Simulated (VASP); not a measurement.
# MnRh (Pm-3m) in VASP: further runs

The runs below take MnRh through single point, with PBEsol.

All numbers are computed with VASP 6.6.1; they aren't measurements. Logs are shortened: lines on timing, memory, paths and dates and some standing lists are left out, and cuts for length are marked.

## (1) The cell of the first run

Symmetry: Pm-3m, No. 221, cubic system. Conventional cell: a = 3.048 Å, b = 3.048 Å, c = 3.048 Å, α = 90.00°, β = 90.00°, γ = 90.00°. Mn (site symmetry m-3m) has 8 Rh at 2.64 Å and 6 Mn at 3.05 Å within 3.5 Å. Rh (site symmetry m-3m) has 8 Mn at 2.64 Å and 6 Rh at 3.05 Å within 3.5 Å.

## (2) Single point, PBEsol, collinear spin, ferromagnetic start (14.17 Å³/atom)

The input, INCAR:

```
SYSTEM = MnRh
PREC = Accurate
ENCUT = 520
EDIFF = 1E-6
ISMEAR = 0
SIGMA = 0.15
LREAL = .FALSE.
LASPH = .TRUE.
NELM = 150
ALGO = Fast
ISIF = 2
LWAVE = .FALSE.
LCHARG = .TRUE.
ISPIN = 2
MAGMOM = 0.35 0.1
LORBIT = 11
NUPDOWN = 0.45
LMAXMIX = 4
GGA = PS
LELF = .TRUE.
LVHAR = .TRUE.
NBANDS = 25
```

The input, KPOINTS:

```
regular mesh
0
G
  16 16 16
  0 0 0
```

The input, POSCAR:

```
MnRh
1.0
    3.0484718673      0.0000000000      0.0000000000
    0.0000000000      3.0484718673      0.0000000000
    0.0000000000      0.0000000000      3.0484718673
Mn Rh
1 1
Direct
    0.0000000000      0.0000000000      0.0000000000
    0.5000000000      0.5000000000      0.5000000000
```

Potentials or basis: VASP PAW PBE potentials, release 64 (Mn_pv, Rh_pv).

Command:

```bash
$ cat potpaw_PBE.64/Mn_pv/POTCAR potpaw_PBE.64/Rh_pv/POTCAR > POTCAR
$ mpirun -np 1 vasp_std > vasp.out
```

OUTCAR:

```text
SYSTEM = MnRh
   PREC = Accurate
   ENCUT = 520
   EDIFF = 1E-6
   ISMEAR = 0
   LREAL = .FALSE.
   LASPH = .TRUE.
   NELM = 150
   ISIF = 2
   ISPIN = 2
   LORBIT = 11
   NUPDOWN = 0.45
   GGA = PS

 ion  position               nearest neighbor table
   1  0.000  0.000  0.000-   2 2.64   2 2.64   2 2.64   2 2.64   2 2.64   2 2.64   2 2.64   2 2.64

   2  0.500  0.500  0.500-   1 2.64   1 2.64   1 2.64   1 2.64   1 2.64   1 2.64   1 2.64   1 2.64

  LATTYP: Found a simple cubic cell.
 ALAT       =     3.0484718673

  Lattice vectors:

 A1 = (   3.0484718673,   0.0000000000,   0.0000000000)
 A2 = (   0.0000000000,   3.0484718673,   0.0000000000)
 A3 = (   0.0000000000,   0.0000000000,   3.0484718673)

Analysis of symmetry for initial positions (statically):
=====================================================================
 Subroutine PRICEL returns:
 Original cell was already a primitive cell.

 Routine SETGRP: Setting up the symmetry group for a
 simple cubic supercell.

 Subroutine GETGRP returns: Found 48 space group operations
 (whereof 48 operations were pure point group operations)
 out of a pool of 48 trial point group operations.

The static configuration has the point symmetry O_h .

Analysis of symmetry for dynamics (positions and initial velocities):
=====================================================================
 Subroutine PRICEL returns:
 Original cell was already a primitive cell.

 Routine SETGRP: Setting up the symmetry group for a
 simple cubic supercell.

 Subroutine GETGRP returns: Found 48 space group operations
 (whereof 48 operations were pure point group operations)
 out of a pool of 48 trial point group operations.

The dynamic configuration has the point symmetry O_h .

Analysis of structural, dynamic, and magnetic symmetry:
=====================================================================
 Subroutine PRICEL returns:
 Original cell was already a primitive cell.

 Routine SETGRP: Setting up the symmetry group for a
 simple cubic supercell.

 Subroutine GETGRP returns: Found 48 space group operations
 (whereof 48 operations were pure point group operations)
 out of a pool of 48 trial point group operations.

The overall configuration has the point symmetry O_h .

 Subroutine INISYM returns: Found 48 space group operations
 (whereof 48 operations are pure point group operations),
 and found     1 'primitive' translations

----------------------------------------------------------------------------------------

                                     Primitive cell

  volume of cell :      28.3300

  direct lattice vectors                    reciprocal lattice vectors
     3.048471867  0.000000000  0.000000000     0.328033206  0.000000000  0.000000000
     0.000000000  3.048471867  0.000000000     0.000000000  0.328033206  0.000000000
     0.000000000  0.000000000  3.048471867     0.000000000  0.000000000  0.328033206

  length of vectors
     3.048471867  3.048471867  3.048471867     0.328033206  0.328033206  0.328033206

  position of ions in fractional coordinates (direct lattice)
     0.000000000  0.000000000  0.000000000
     0.500000000  0.500000000  0.500000000

  ion indices of the primitive-cell ions
   primitive index   ion index
                 1           1
                 2           2

----------------------------------------------------------------------------------------

 KPOINTS: regular mesh

Automatic generation of k-mesh.
 Grid dimensions read from file:
 generate k-points for:   16   16   16

 Generating k-lattice:

  Cartesian coordinates                     Fractional coordinates (reciprocal lattice)
     0.020502075  0.000000000  0.000000000     0.062500000  0.000000000  0.000000000
     0.000000000  0.020502075  0.000000000     0.000000000  0.062500000  0.000000000
     0.000000000  0.000000000  0.020502075     0.000000000  0.000000000  0.062500000

  Length of vectors
     0.020502075  0.020502075  0.020502075

  Shift w.r.t. Gamma in fractional coordinates (k-lattice)
     0.000000000  0.000000000  0.000000000

 Subroutine IBZKPT returns following result:
 ===========================================

 Found    165 irreducible k-points:

 Following reciprocal coordinates:
            Coordinates               Weight
  0.000000  0.000000  0.000000      1.000000
  0.062500  0.000000  0.000000      6.000000
  0.125000  0.000000  0.000000      6.000000
  0.187500  0.000000  0.000000      6.000000
  0.250000  0.000000  0.000000      6.000000
  0.312500  0.000000  0.000000      6.000000
[... 16 lines left out ...]
  0.437500  0.125000  0.000000     24.000000
  0.500000  0.125000  0.000000     12.000000
 [... further k-points ...]
   k-points           NKPTS =    165   k-points in BZ     NKDIM =    165   number of bands    NBANDS=     25
   number of dos      NEDOS =    301   number of ions     NIONS =      2
   total plane-waves  NPLWV =  13824
   dimension x,y,z NGX =    24 NGY =   24 NGZ =   24
   dimension x,y,z NGXF=    48 NGYF=   48 NGZF=   48
   ions per type =               1   1
   NGX,Y,Z   is equivalent  to a cutoff of  13.09, 13.09, 13.09 a.u.
   NGXF,Y,Z  is equivalent  to a cutoff of  26.18, 26.18, 26.18 a.u.
 SYSTEM =  MnRh
   PREC   = accura    normal or accurate (medium, high low for compatibility)
   ISTART =      0    job   : 0-new  1-cont  2-samecut
   ICHARG =      2    charge: 1-file 2-atom 10-const
   ISPIN  =      2    spin polarized calculation?
   LNONCOLLINEAR =      F non collinear calculations
   LSORBIT =      F    spin-orbit coupling
   LASPH  =      T    aspherical Exc in radial PAW
   ENCUT  =  520.0 eV  38.22 Ry    6.18 a.u.   5.67  5.67  5.67*2*pi/ulx,y,z
   NELM   =    150;   NELMIN=  2; NELMDL= -5     # of ELM steps
   EDIFF  = 0.1E-05   stopping-criterion for ELM
   LREAL  =      F    real-space projection
   EDIFFG = 0.1E-04   stopping-criterion for IOM
   NSW    =      0    number of steps for IOM
   IBRION =     -1    ionic relax: 0-MD 1-quasi-New 2-CG
   NFREE  =      0    steps in history (QN), initial steepest desc. (CG)
   ISIF   =      2    stress and relaxation
   ISYM   =      2    0-nonsym 1-usesym 2-fastsym
   POTIM  = 0.5000    time-step for ionic-motion
   TEBEG  =    0.0;   TEEND  =   0.0 temperature during run
   PSTRESS=    0.0 pullay stress
   NELECT =      28.0000    total number of electrons
   NUPDOWN=       0.4500    fix difference up-down
   EMIN   =  10.00;   EMAX   =-10.00  energy-range for DOS
   EFERMI =   0.00;   METHOD = LEGACY
   ISMEAR =     0;   SIGMA  =   0.15  broadening in eV -4-tet -1-fermi 0-gaus
   EFERMI_NEDOS =   21; number of points for ismear=-14 and -15
   IALGO  =     68    algorithm
   IMIX   =      4    mixing-type and parameters
     AMIX     =   0.40;   BMIX     =  1.00
     AMIX_MAG =   1.60;   BMIX_MAG =  1.00
  volume/ion in A,a.u.               =      14.17        95.59
  Fermi-wavevector in a.u.,A,eV,Ry     =   1.630717  3.081609 36.181137  2.659239
  Thomas-Fermi vector in A             =   2.722972
   LORBIT       =     11    0 simple, 1 ext, 2 COOP (PROOUT), +10 PAW based schemes
   GGA     = PS    functional components
   LHFCALC =     F    Hartree Fock is set to
   AEXX    =    0.0000 exact exchange contribution
   IVDW    =     0    specifies the selected vdW correction
   LEPSILON=     F    determine dielectric tensor
   LRPA    =     F    only Hartree local field effects (RPA)
 spin polarized calculation
 RMM-DIIS sequential band-by-band and
 Gauss-broadening in eV      SIGMA  =   0.15
  energy-cutoff  :      520.00
  volume of cell :       28.33
 maximum number of plane-waves:       777
 NGX is ok and might be reduce to    24
   NGX = 11   NGY = 11   NGZ = 11

 number of electron      28.0000019 magnetization       0.4500003

 Free energy of the ion-electron system (eV)
  ---------------------------------------------------
  ext. energy  EPLUGINS =         0.00000000
  ---------------------------------------------------
  free energy    TOTEN  =       -16.75191151 eV

  energy without entropy =      -16.67553775  energy(sigma->0) =      -16.71372463

 E-fermi :   9.3394     XC(G=0): -13.2995

 val. band max:        9.3378905237   @ k =   0.2500   0.2500   0.1875
 cond. band min:       9.0568465511   @ k =   0.1875   0.0625   0.0625
 fundamental gap:     -0.2810439726
 Fermi energy:         9.0521303054

 spin component 1

 k-point     1 :       0.0000    0.0000    0.0000
  band No.  band energies     occupation
      1     -39.0135      1.00000
      2     -39.0135      1.00000
      3     -39.0135      1.00000
      4     -37.1280      1.00000
      5     -37.1280      1.00000
      6     -37.1280      1.00000
[... 17 lines left out ...]
     24      28.9373      0.00000
     25      28.9375      0.00000
[... 621 lines left out ...]
      3     -38.9961      1.00000
      4     -37.2430      1.00000
      5     -37.1460      1.00000
      6     -37.1337      1.00000
[... 17 lines left out ...]
     24      27.1355      0.00000
     25      28.4342      0.00000

 [... further k-points ...]

 spin component 2

 k-point     1 :       0.0000    0.0000    0.0000
  band No.  band energies     occupation
      1     -38.3050      1.00000
      2     -38.3050      1.00000
      3     -38.3050      1.00000
      4     -37.2739      1.00000
      5     -37.2739      1.00000
      6     -37.2739      1.00000
[... 17 lines left out ...]
     24      28.9087      0.00000
     25      28.9088      0.00000
[... 621 lines left out ...]
      3     -38.2742      1.00000
      4     -37.3974      1.00000
      5     -37.3015      1.00000
      6     -37.2929      1.00000
[... 17 lines left out ...]
     24      27.1505      0.00000
     25      28.5264      0.00000

 [... further k-points ...]
[... 5 lines left out ...]
  --------------------------------------------------------------------------------------
  -------------------------------------------------------------------------------------
  Total       -4.7408940     -4.7408940     -4.7408940     -0.0000000      0.0000000     -0.0000000
  in kB     -268.1169415   -268.1169415   -268.1169415     -0.0000000      0.0000000     -0.0000000
  external PRESSURE =    -268.1169415 kB  Pullay stress =       0.0000000 kB

 VOLUME and BASIS-vectors are now :
 -----------------------------------------------------------------------------
  energy-cutoff  :      520.00
  volume of cell :       28.33
      direct lattice vectors                 reciprocal lattice vectors
     3.048471867  0.000000000  0.000000000     0.328033206  0.000000000  0.000000000
     0.000000000  3.048471867  0.000000000     0.000000000  0.328033206  0.000000000
     0.000000000  0.000000000  3.048471867     0.000000000  0.000000000  0.328033206

 POSITION                                       TOTAL-FORCE (eV/Angst)
 -----------------------------------------------------------------------------------
      0.00000      0.00000      0.00000         0.000000      0.000000      0.000000
      1.52424      1.52424      1.52424         0.000000      0.000000      0.000000
 -----------------------------------------------------------------------------------
    total drift:                                0.000000      0.000000     -0.000000

  FREE ENERGIE OF THE ION-ELECTRON SYSTEM (eV)
  ---------------------------------------------------
  free  energy   TOTEN  =       -16.7519115126 eV

  energy  without entropy=      -16.6755377534  energy(sigma->0) =      -16.71372463

 total charge

# of ion       s       p       d       tot
------------------------------------------
    1        0.332   6.258   5.006  11.595
    2        0.388   6.264   7.043  13.695
--------------------------------------------------
tot          0.720  12.522  12.049  25.291

 magnetization (x)

# of ion       s       p       d       tot
------------------------------------------
    1        0.000   0.000   0.671   0.671
    2       -0.008  -0.012  -0.202  -0.223
--------------------------------------------------
tot         -0.008  -0.012   0.469   0.448
```

It took 74 s on 1 thread of Intel Xeon 6975P-C (Granite Rapids), shared host; peak memory 0.28 GiB.

Results:

| Quantity | Value |
| --- | --- |
| Free energy | -16.7519 eV |
| Pressure | -26.8 GPa |
| Net moment | 0.45 μB per cell |
| Site moments | Mn +0.67; Rh -0.22 μB |
| Valence electrons inside the program's atomic spheres | Mn 11.60; Rh 13.70 |

Caveat: the cell stands under tension; the PAW data sets were made with another functional, which shifts forces and pressure a little; the total moment is fixed, so each spin has its own Fermi level.

## (3) Single point, PBEsol, collinear spin, ferromagnetic start (16.66 Å³/atom)

This run uses another cell than the first one, of 16.66 Å³/atom.

The input, INCAR:

```
PREC     = Accurate       # precision mode
ENCUT    = 520            # plane-wave cutoff, eV
EDIFF    = 1E-6           # SCF threshold, eV
ISMEAR   = 0              # smearing method
SIGMA    = 0.15           # smearing width, eV
LREAL    = F              # projectors in reciprocal space
LASPH    = T              # aspherical terms in the spheres
NELM     = 150            # most SCF steps
ALGO     = Normal         # electronic algorithm
ISIF     = 2              # what is computed and relaxed
LWAVE    = F              # write WAVECAR
LCHARG   = T              # write CHGCAR
ISPIN    = 2              # spin polarisation
MAGMOM   = 3.15 0.9       # initial moments
LORBIT   = 11             # projections on sites
NUPDOWN  = 4.05           # fixed moment
LMAXMIX  = 4              # l up to which the mixer works
GGA      = PS             # functional
LELF     = T              # ELF
LVHAR    = T            
NBANDS   = 25             # bands
```

The input, KPOINTS:

```
Automatic mesh
0
Gamma
  16 16 16
```

The input, POSCAR:

```
MnRh
1.0
    3.2181906685      0.0000000000      0.0000000000
    0.0000000000      3.2181906685      0.0000000000
    0.0000000000      0.0000000000      3.2181906685
Mn Rh
1 1
Direct
    0.0000000000      0.0000000000      0.0000000000
    0.5000000000      0.5000000000      0.5000000000
```

Potentials or basis: VASP PAW PBE potentials, release 64 (Mn_pv, Rh_pv).

Command:

```bash
$ cat potpaw_PBE.64/Mn_pv/POTCAR potpaw_PBE.64/Rh_pv/POTCAR > POTCAR
$ mpirun -np 1 vasp_std > vasp.out
```

Run time: 4.7 min. Hardware: 1 thread of Intel Xeon 8259CL, shared host; peak memory 0.31 GiB.

It converged, with:

| Property | Result |
| --- | --- |
| Free energy | -17.3002 eV |
| Pressure | -26.7 GPa |
| Net moment | 4.05 μB per cell |
| Site moments | Mn +3.72; Rh +0.23 μB |
| Valence electrons inside the program's atomic spheres | Mn 11.36; Rh 13.60 |

Caveat: the cell stands under tension; the PAW data sets were made with another functional, which shifts forces and pressure a little; the total moment is fixed, so each spin has its own Fermi level.
